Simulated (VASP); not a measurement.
# MnAs with r2SCAN: from relaxation to properties, part 2 of 2

Aim: relax MnAs with r2SCAN, compute its properties on that cell and hold them against experiment. The start is a computed cell from the Materials Project.

VASP 6.6.1, plane waves and PAW; the level of theory is named at each step.

Still holding for the runs below: The magnetic order is the lowest of the few collinear ones that converged above; longer or canted patterns were not tried.

So far, largest spin moment in the PAW sphere (μB): step 2 (magnetic order: ferromagnetic) 3.78; step 4 (magnetic order: antiferromagnetic, q = (0, 0, 1/2)) 3.69; step 5 (magnetic order: antiferromagnetic, q = (1/2, 1/2, 1/2)) 3.71; step 6 (magnetic order: antiferromagnetic, q = (1/2, 1/2, 0)) 3.65; step 8 (relaxing cell and atoms (r2SCAN)) 3.78. The relaxed cell has a = 3.743, c = 5.711 Å (conventional setting).

### 10. Band structure (r2SCAN)

Levels along the symmetry lines show where the bands peak and cross; KPOINTS_OPT computes them in the converged potential.

Input file INCAR:

```
SYSTEM = MnAs
PREC = Accurate
ENCUT = 400
EDIFF = 1E-06
NELM = 100
ISMEAR = 0
SIGMA = 0.05
LREAL = .FALSE.
ALGO = Normal
METAGGA = R2SCAN
LASPH = .TRUE.
NBANDS = 39
ISPIN = 2
MAGMOM = 3.779 3.779 -0.168 -0.168
LMAXMIX = 4
LORBIT = 11
LWAVE = .FALSE.
LCHARG = .FALSE.
KPAR = 8
```

Input file POSCAR:

```
MnAs
1.0
    3.7429966838      0.0000000000      0.0000000000
   -1.8714983419      3.2415302144      0.0000000000
    0.0000000000      0.0000000000      5.7110416958
Mn As
2 2
Direct
    0.0000000000      0.0000000000      0.0000000000
    0.0000000000      0.0000000000      0.5000000000
    0.6666666700      0.3333333300      0.7500000000
    0.3333333300      0.6666666700      0.2500000000
```

Input file KPOINTS:

```
Automatic mesh
0
Gamma
7 7 4
0 0 0
```

Input file KPOINTS_OPT:

```
Line mode
16
Line-mode
Reciprocal
  0.00000000   0.00000000   0.00000000 GAMMA
  0.50000000   0.00000000   0.00000000 M

  0.50000000   0.00000000   0.00000000 M
  0.33333333   0.33333333   0.00000000 K

  0.33333333   0.33333333   0.00000000 K
  0.00000000   0.00000000   0.00000000 GAMMA

  0.00000000   0.00000000   0.00000000 GAMMA
  0.00000000   0.00000000   0.50000000 A

  0.00000000   0.00000000   0.50000000 A
  0.50000000   0.00000000   0.50000000 L

  0.50000000   0.00000000   0.50000000 L
  0.33333333   0.33333333   0.50000000 H

  0.33333333   0.33333333   0.50000000 H
  0.00000000   0.00000000   0.50000000 A

  0.50000000   0.00000000   0.50000000 L
  0.50000000   0.00000000   0.00000000 M

  0.33333333   0.33333333   0.00000000 K
  0.33333333   0.33333333   0.50000000 H
```

PAW data sets: Mn_pv and As (PBE family, release 64).

Started as:

```
mpirun -np 8 vasp_std
```

Run time: 4.2 min. Hardware: 8 MPI ranks of AMD EPYC 7R43, shared host; peak memory 2 GiB.

Spin-orbit coupling is off here; it would split degenerate levels.

Numbers from this step:

```
bands    : 39
pressure : 0.04190 GPa
```

Spin up. The electronic bands at the labelled points (eV, zero at the Fermi level; # counts the bands kept):

```
          point    #11    #12    #13    #14    #15    #16   #17   #18
              Γ  -1.64   0.31   0.31   1.38   2.33   2.33  3.82  4.96
0.53 of the way  -2.45  -1.84  -1.12  -0.26   1.51   2.52  4.78  5.85
              M  -2.98  -2.79  -2.39  -1.50   0.39   2.67  4.57  4.73
0.47 of the way  -2.96  -2.80  -2.43  -0.91   0.14   1.03  3.55  5.80
              K  -3.10  -2.81  -1.07  -1.07  -0.43  -0.43  2.56  8.50
0.47 of the way  -2.80  -1.95  -1.86   0.78   0.82   1.38  4.63  6.55
              Γ  -1.64   0.31   0.31   1.38   2.33   2.33  3.82  4.96
0.47 of the way  -1.82   0.14   0.72   0.72   2.19   2.19  4.23  5.76
              A  -1.67  -1.67   1.60   1.60   1.60   1.60  5.40  5.40
0.53 of the way  -1.70  -1.70  -0.12  -0.12   0.61   0.61  4.83  4.83
              L  -3.02  -3.02  -0.05  -0.05   0.78   0.78  4.00  4.00
0.47 of the way  -3.02  -3.02  -1.42  -1.42   1.78   1.78  4.74  4.74
              H  -2.55  -2.55  -2.43  -2.43   2.31   2.31  5.60  5.60
0.47 of the way  -1.57  -1.57  -1.24  -1.24   0.94   0.94  5.99  5.99
              A  -1.67  -1.67   1.60   1.60   1.60   1.60  5.40  5.40
      jump to L  -3.02  -3.02  -0.05  -0.05   0.78   0.78  4.00  4.00
0.53 of the way  -3.13  -2.88  -1.55  -0.82   1.02   1.68  3.48  4.70
              M  -2.98  -2.79  -2.39  -1.50   0.39   2.67  4.57  4.73
      jump to K  -3.10  -2.81  -1.07  -1.07  -0.43  -0.43  2.56  8.50
0.47 of the way  -2.91  -2.91  -1.83  -1.83   0.84   0.84  3.72  7.57
              H  -2.55  -2.55  -2.43  -2.43   2.31   2.31  5.60  5.60
```

Of the projections kept (Mn, As), the largest for each band there; the rest of the weight can lie on other orbitals:

| point | #11 | #12 | #13 | #14 | #15 | #16 | #17 | #18 |
| --- | --- | --- | --- | --- | --- | --- | --- | --- |
| Γ | Mn 0.95 | As 0.84 | As 0.84 | As 0.94 | As 0.54 | As 0.54 | As 0.58 | As 0.53 |
| M | Mn 0.99 | Mn 1.00 | As 0.78 | Mn 0.84 | Mn 0.77 | As 0.58 | Mn 0.74 | Mn 0.50 |
| K | As 0.66 | Mn 0.99 | Mn 0.70 | Mn 0.70 | Mn 0.71 | Mn 0.71 | Mn 0.87 | As 0.59 |
| Γ | Mn 0.95 | As 0.84 | As 0.84 | As 0.94 | As 0.54 | As 0.54 | As 0.58 | As 0.53 |
| A | Mn 0.58 | Mn 0.58 | As 0.61 | As 0.61 | As 0.61 | As 0.61 | Mn 0.55 | Mn 0.55 |
| L | Mn 0.97 | Mn 0.97 | Mn 0.55 | Mn 0.55 | Mn 0.55 | Mn 0.55 | Mn 0.53 | Mn 0.53 |

Spin down. The electronic bands at the labelled points (eV, zero at the Fermi level; # counts the bands kept):

| point | #3 | #4 | #5 | #6 | #7 | #8 | #9 | #10 |
| --- | --- | --- | --- | --- | --- | --- | --- | --- |
| Γ | -2.96 | -0.73 | 0.17 | 0.17 | 0.45 | 0.45 | 0.53 | 0.53 |
| 0.53 of the way | -3.45 | -2.92 | -1.67 | -1.67 | -0.59 | 0.91 | 1.33 | 1.68 |
| M | -3.66 | -3.25 | -2.79 | -2.44 | -0.92 | 1.23 | 1.37 | 1.45 |
| 0.47 of the way | -3.65 | -3.57 | -3.17 | -2.93 | -0.02 | 1.37 | 1.42 | 1.43 |
| K | -4.46 | -3.24 | -3.24 | -3.14 | 0.51 | 1.32 | 1.32 | 1.60 |
| 0.47 of the way | -4.19 | -3.25 | -2.28 | -1.94 | -0.15 | 1.03 | 1.57 | 1.58 |
| Γ | -2.96 | -0.73 | 0.17 | 0.17 | 0.45 | 0.45 | 0.53 | 0.53 |
| 0.47 of the way | -2.76 | -1.16 | -0.93 | -0.93 | 0.59 | 0.60 | 0.60 | 1.44 |
| A | -2.06 | -2.06 | -2.06 | -2.06 | 1.06 | 1.06 | 1.06 | 1.06 |
| 0.53 of the way | -2.39 | -2.39 | -2.36 | -2.36 | 0.50 | 0.50 | 1.22 | 1.22 |
| L | -2.61 | -2.61 | -2.50 | -2.50 | 0.43 | 0.43 | 1.64 | 1.64 |
| 0.47 of the way | -3.60 | -3.60 | -2.29 | -2.29 | 0.69 | 0.69 | 1.53 | 1.53 |
| H | -4.84 | -4.84 | -2.27 | -2.27 | 1.14 | 1.14 | 1.16 | 1.16 |
| 0.47 of the way | -2.94 | -2.94 | -2.28 | -2.28 | 0.67 | 0.67 | 1.11 | 1.11 |
| A | -2.06 | -2.06 | -2.06 | -2.06 | 1.06 | 1.06 | 1.06 | 1.06 |
| jump to L | -2.61 | -2.61 | -2.50 | -2.50 | 0.43 | 0.43 | 1.64 | 1.64 |
| 0.53 of the way | -3.25 | -2.74 | -2.57 | -2.48 | -0.57 | 1.22 | 1.38 | 1.53 |
| M | -3.66 | -3.25 | -2.79 | -2.44 | -0.92 | 1.23 | 1.37 | 1.45 |
| jump to K | -4.46 | -3.24 | -3.24 | -3.14 | 0.51 | 1.32 | 1.32 | 1.60 |
| 0.47 of the way | -4.88 | -3.68 | -2.73 | -2.73 | 0.67 | 1.27 | 1.27 | 1.58 |
| H | -4.84 | -4.84 | -2.27 | -2.27 | 1.14 | 1.14 | 1.16 | 1.16 |

Of the projections kept (Mn, As), the largest for each band there; the rest of the weight can lie on other orbitals:

```csv
point,#3,#4,#5,#6,#7,#8,#9,#10
Γ,Mn 0.55,Mn 0.97,As 0.89,As 0.89,Mn 0.96,Mn 0.96,Mn 0.96,Mn 0.96
M,As 0.82,Mn 0.50,Mn 0.58,As 0.83,Mn 0.95,Mn 0.98,Mn 0.97,Mn 0.97
K,As 0.61,As 0.65,As 0.65,As 0.72,Mn 0.95,Mn 0.96,Mn 0.96,Mn 0.95
Γ,Mn 0.55,Mn 0.97,As 0.89,As 0.89,Mn 0.96,Mn 0.96,Mn 0.96,Mn 0.96
A,Mn 0.55,Mn 0.55,Mn 0.55,Mn 0.55,Mn 0.98,Mn 0.98,Mn 0.98,Mn 0.98
L,As 0.56,As 0.56,As 0.52,As 0.52,Mn 0.94,Mn 0.94,Mn 0.98,Mn 0.98
```

There is no gap at this level.

### 11. Density of states (r2SCAN)

Here the states are counted by energy and projected on the atoms. The mesh is finer than in the run before.

Edit INCAR of step 10 so:

```diff
@@ -5,3 +5,3 @@
 NELM = 100
-ISMEAR = 0
+ISMEAR = -5
 SIGMA = 0.05
@@ -19 +19,2 @@
 KPAR = 8
+NEDOS = 2001
```

POSCAR is that of step 10.

Input file KPOINTS:

```
Automatic mesh
0
Gamma
10 10 6
0 0 0
```

Started as:

```
mpirun -np 8 vasp_std
```

Run time: 2.7 min. Hardware: 8 MPI ranks; peak memory 2.2 GiB; 17 min of CPU time.

With tetrahedra the forces and stress of a metal are not exact derivatives of the energy.

This step gave:

```
SCF cycles                                        : 18
irreducible k-points                              : 56
free energy (TOTEN)                               : -60.8629 eV
Fermi energy                                      : 6.679 eV
pressure                                          : 0.1198 GPa
moment of the cell, from the last line of the log : 7.373 μB
DOS at the Fermi level                            : 1.568 states/eV/cell
```

The density of states has structure finer than the step of the table below, so its rows give means over 1 eV, whole bins alone (the curve runs from -12.0 to 5.60 eV). Peaks (eV: height): total up -11.2: 2.55, -4.3: 5.00, -3.3: 6.91, -1.7: 1.98; total down -2.2: 3.21, 1.6: 7.32, 2.2: 5.04, 2.8: 4.16; Mn d up -4.3: 3.39, -3.3: 6.07; Mn d down 1.6: 6.09, 2.2: 4.32, 2.8: 3.14, 3.3: 1.54; As p up -4.6: 0.451, -4.1: 0.478, 0.9: 0.418, 1.9: 0.462.

States under -12.0 eV and over 5.6 eV are left out. Table of density of states by energy, zero at the Fermi level; means over each step; 7 of 12 lines; values in states/eV/cell:

```csv
energy (eV),total up,total down,Mn d up,Mn d down,As p up,As p down,Mn p up
-11,1.05,0.700,0.0526,0.0232,0.00188,9.6e-4,0.0210
-10,0,0,0,0,0,0,0
-9,0,0,0,0,0,0,0
-8,0,0,0,0,0,0,0
-7,0.0759,0,0.0142,0,0.0143,0,8.2e-4
-6,1.24,0.522,0.291,0.0246,0.239,0.135,0.0287
-5,2.09,1.03,1.15,0.0670,0.268,0.283,0.0323
-4,3.95,0.851,2.78,0.0792,0.299,0.249,0.0763
-3,3.53,1.88,3.01,0.372,0.0969,0.577,0.0231
-2,1.37,1.49,0.813,0.412,0.170,0.448,0.0474
-1,0.948,0.248,0.402,0.0958,0.181,0.0566,0.0440
0,0.846,0.736,0.280,0.494,0.211,0.0300,0.0452
1,1.12,2.35,0.308,1.83,0.347,0.0439,0.0492
2,0.826,3.68,0.219,3.03,0.301,0.112,0.0204
3,0.0398,2.02,0.00406,1.45,0.00353,0.176,0.00138
4,0.342,1.19,0.0195,0.706,0.0299,0.197,0.0208
5,0.857,0.229,0.0580,0.0383,0.0702,0.0161,0.0651
```

The finer mesh and the other smearing move the Fermi level by -0.07 eV from the 7×7×4 run, one measure of the sampling error in the zero of the bands above. Of the states within 0.3 eV of the Fermi level, the largest shares in the PAW spheres are Mn d 49 % and As p 15 %. The rest lies in smaller channels or between the spheres.

### 12. Zone-centre phonons (r2SCAN)

Zone-centre modes test whether the atoms sit at a minimum within this cell. IBRION = 6 takes the force constants from differences of forces between displaced cells, so the forces must be tight.

Input file INCAR:

```
SYSTEM = MnAs
PREC = Accurate
ENCUT = 400
EDIFF = 1E-08
NELM = 100
ISMEAR = 1
SIGMA = 0.2
LREAL = .FALSE.
ALGO = Normal
METAGGA = R2SCAN
LASPH = .TRUE.
NBANDS = 31
ISPIN = 2
MAGMOM = 3.779 3.779 -0.168 -0.168
LMAXMIX = 4
LORBIT = 11
LWAVE = .FALSE.
LCHARG = .FALSE.
KPAR = 8
IBRION = 6
NFREE = 2
POTIM = 0.015
ISIF = 2
NSW = 1
```

POSCAR is that of step 11.

Input file KPOINTS:

```
Automatic mesh
0
Gamma
12 12 7
0 0 0
```

Started as:

```
mpirun -np 8 vasp_std
```

Run time: 39 min. Hardware: 8 MPI ranks; peak memory 8 GiB; 4.7 h of CPU time.

The last energy, forces, stress and levels in OUTCAR belong to the last displaced cell, not to the cell of POSCAR.

This step gave:

* bands: 31
* irreducible k-points: 76
* pressure of the cell: 0.1148 GPa
* largest force of the cell: 0 eV/Å

Modes at Γ, with each element's share of the kinetic energy:

```csv
mode,frequency (cm⁻¹),symmetry,Mn %,As %
1,-4.3,acoustic,44,56
2,-2.4,acoustic,43,57
3,-2.4,acoustic,43,57
4,145.1,Bg,0,100
5,154.2,E2u,100,0
6,154.2,E2u,100,0
7,157.6,E2g,0,100
8,157.6,E2g,0,100
9,204.3,A2u,56,44
10,234.8,E1u,57,43
11,234.8,E1u,57,43
12,265.6,Bu,100,0
```

Displacements in mode 4 (145.1 cm⁻¹), the largest set to 1:
```
Mn1  0.00  0.00  0.00
Mn2  0.00  0.00  0.00
As3  0.00  0.00  1.00
As4  0.00  0.00 -1.00
```

Displacements in mode 12 (265.6 cm⁻¹), the largest set to 1:
```
Mn1  0.00  0.00 -1.00
Mn2  0.00  0.00  1.00
As3  0.00  0.00  0.00
As4  0.00  0.00  0.00
```

The three acoustic modes lie within 4.3 cm⁻¹ of zero, and all others are real. By the characters of their eigenvectors the optical modes sort into (cm⁻¹) Raman active: E2g 158; infrared active: A2u 204, E1u 235; silent: Bg 145, E2u 154, Bu 266. B labels carry no number here, since it depends on the setting of the axes. With a centre of inversion no mode is active in both.

### 13. Optical spectrum (r2SCAN)

LOPTICS sums transitions from filled to empty bands. NBANDS is raised for it.

Input file INCAR:

```
SYSTEM = MnAs
PREC = Accurate
ENCUT = 400
EDIFF = 1E-06
NELM = 100
ISMEAR = 0
SIGMA = 0.05
LREAL = .FALSE.
ALGO = Normal
METAGGA = R2SCAN
LASPH = .TRUE.
NBANDS = 50
ISPIN = 2
MAGMOM = 3.779 3.779 -0.168 -0.168
LMAXMIX = 4
LORBIT = 11
LWAVE = .FALSE.
LCHARG = .FALSE.
KPAR = 8
LOPTICS = .TRUE.
NEDOS = 1500
CSHIFT = 0.1
```

POSCAR is that of step 12.

Input file KPOINTS:

```
Automatic mesh
0
Gamma
10 10 6
0 0 0
```

Started as:

```
mpirun -np 8 vasp_std
```

Wall time 2.5 min (8 MPI ranks); peak memory 4.3 GiB; 20 min of CPU time.

These are independent-particle spectra without excitons or local fields, and fine structure depends on the mesh and on CSHIFT. The intraband (Drude) part is not in this spectrum.

This step gave:

```
SCF cycles                                        : 17
bands                                             : 50
irreducible k-points                              : 56
free energy (TOTEN)                               : -60.8674 eV
energy at zero smearing                           : -60.8665 eV
Fermi energy                                      : 6.721 eV
pressure                                          : -0.4093 GPa
moment of the cell, from the last line of the log : 7.279 μB
```

The imaginary dielectric function has structure finer than the step of the table below, so its rows give means over 0.5 eV, whole bins alone (the curve runs from 0 to 25.0 eV). Peaks (eV: height): xx 0.13: 95.4, 0.61: 87.3; zz 0.34: 93.8, 0.61: 98.0.

The imaginary dielectric function by photon energy; means over each step:

```
photon energy (eV)     xx     zz
               0.5   78.7   82.1
               1.0   30.4   30.4
               1.5   17.5   17.4
               2.0   13.3   12.1
               2.5   10.1   8.95
               3.0   9.03   11.0
               3.5   8.10   9.41
               4.0   8.52   8.54
               4.5   9.04   8.75
               5.0   7.83   7.48
               5.5   8.17   7.05
               6.0   7.16   6.97
               6.5   5.69   4.55
               7.0   4.84   3.22
               7.5   3.87   3.75
               8.0   3.56   3.63
               8.5   4.30   4.76
               9.0   4.21   3.44
               9.5   3.77   3.25
              10.0   3.31   2.95
              10.5   2.97   3.14
              11.0   2.34   2.75
              11.5   2.39   2.30
              12.0   1.84   1.88
              12.5   1.57   1.65
              13.0   1.43   1.62
              13.5   1.29   1.40
              14.0   1.09   1.24
              14.5  0.908   1.00
              15.0  0.778  0.842
              15.5  0.671  0.856
              16.0  0.614  0.757
              16.5  0.562  0.668
              17.0  0.524  0.572
              17.5  0.449  0.570
              18.0  0.411  0.493
              18.5  0.371  0.420
              19.0  0.382  0.380
              19.5  0.370  0.353
              20.0  0.330  0.339
              20.5  0.300  0.304
              21.0  0.271  0.279
              21.5  0.287  0.272
              22.0  0.259  0.254
              22.5  0.265  0.263
              23.0  0.267  0.221
              23.5  0.220  0.188
              24.0  0.198  0.216
              24.5  0.201  0.196
```

Real dielectric function against photon energy:

```csv
photon energy (eV),xx,zz
0,223,108
1,-4.38,-10.8
2,0.607,0.0170
3,1.99,1.15
4,2.60,1.94
5,0.820,0.346
6,-1.36,-1.11
7,-1.61,-1.16
8,-0.185,0.754
9,-1.21,-1.80
10,-1.75,-0.744
11,-1.22,-0.960
12,-1.40,-1.05
13,-0.976,-0.880
14,-0.933,-0.788
15,-0.623,-0.564
16,-0.407,-0.442
17,-0.262,-0.262
18,-0.129,-0.163
19,0.0369,-0.0570
20,0.0903,0.0714
21,0.195,0.170
22,0.278,0.259
23,0.318,0.272
24,0.369,0.364
```

At these settings, which differ from those of the relaxation, the cell is under a tension of 0.4 GPa.

### 14. What came out

```
relaxed volume                            : 17.32 Å³/atom
relaxed conventional cell a, b, c         : 3.743, 3.743, 5.711 Å; angles 90.0, 90.0, 120.0°
space group after relaxing, within 0.02 Å : P6_3/mmc (No. 194)
moment of the cell (10×10×6 mesh)         : 7.37 μB
largest site moment (10×10×6 mesh)        : 3.78 μB on Mn1
band gap                                  : none, a metal
DOS at the Fermi level                    : 1.57 states/eV/cell
highest zone-centre mode                  : 266 cm⁻¹
```

With r2SCAN, MnAs relaxes to 17.32 Å³/atom in space group P6_3/mmc, comes out as a metal and keeps moments of up to 3.78 μB (10×10×6 mesh). Band structure (r2SCAN), spin up: Of the bands kept, 5 cross the Fermi level on this path. Band structure (r2SCAN), spin down: Of the bands kept, 3 cross the Fermi level on this path. Zone-centre phonons (r2SCAN): The highest mode in this list at Γ, 265.6 cm⁻¹, is mostly motion of Mn (100 % of the kinetic energy). Spin-orbit coupling is left out; it would split some degenerate bands. Only a few collinear orders were tried, on the cell as listed. Modes at Γ alone can't show that the crystal is stable at other wave vectors. No search among competing phases was made, and a listed structure need not be the one stable at ambient conditions. All values are for a static lattice at zero temperature.

Comparison with the measured values:

```
                                            quantity  measured          r2SCAN
                              lattice constant a (Å)   3.72132  3.743 (+0.6 %)
                              lattice constant c (Å)   5.70548  5.711 (+0.1 %)
moment of Mn (spin moment of the cell, by atom) (μB)       3.4   3.69 (+8.4 %)
```

Measured values from pmc:11337163 (2024) and arxiv:2408.07781 (2024).

How well it matches: The lattice constant a is off by +0.6 %. The lattice constant c is off by +0.1 %. The moment of Mn is off by +8.4 %. For lattice constants the calculation has a static lattice, without zero-point motion or thermal expansion (measured at up to 298 K).

[Lines on the potential files, build, host, timing and source positions are cut from VASP's logs without a mark.]

[Logs are printed without paths, hosts, clocks, repeated set-up lines and the standing remarks that a program may print on its own settings, such as how far it seeks lower states.]

[Hosts, paths, dates, database ids (printed as entryN), source tags and the programs' standing remarks are cut or masked in the printed files.]

[A measured line is paired with the nearest computed mode of its activity, which favours agreement.]

[In band tables of VASP the shares of atoms and orbitals are scaled to a sum of 1 inside the atoms' spheres.]
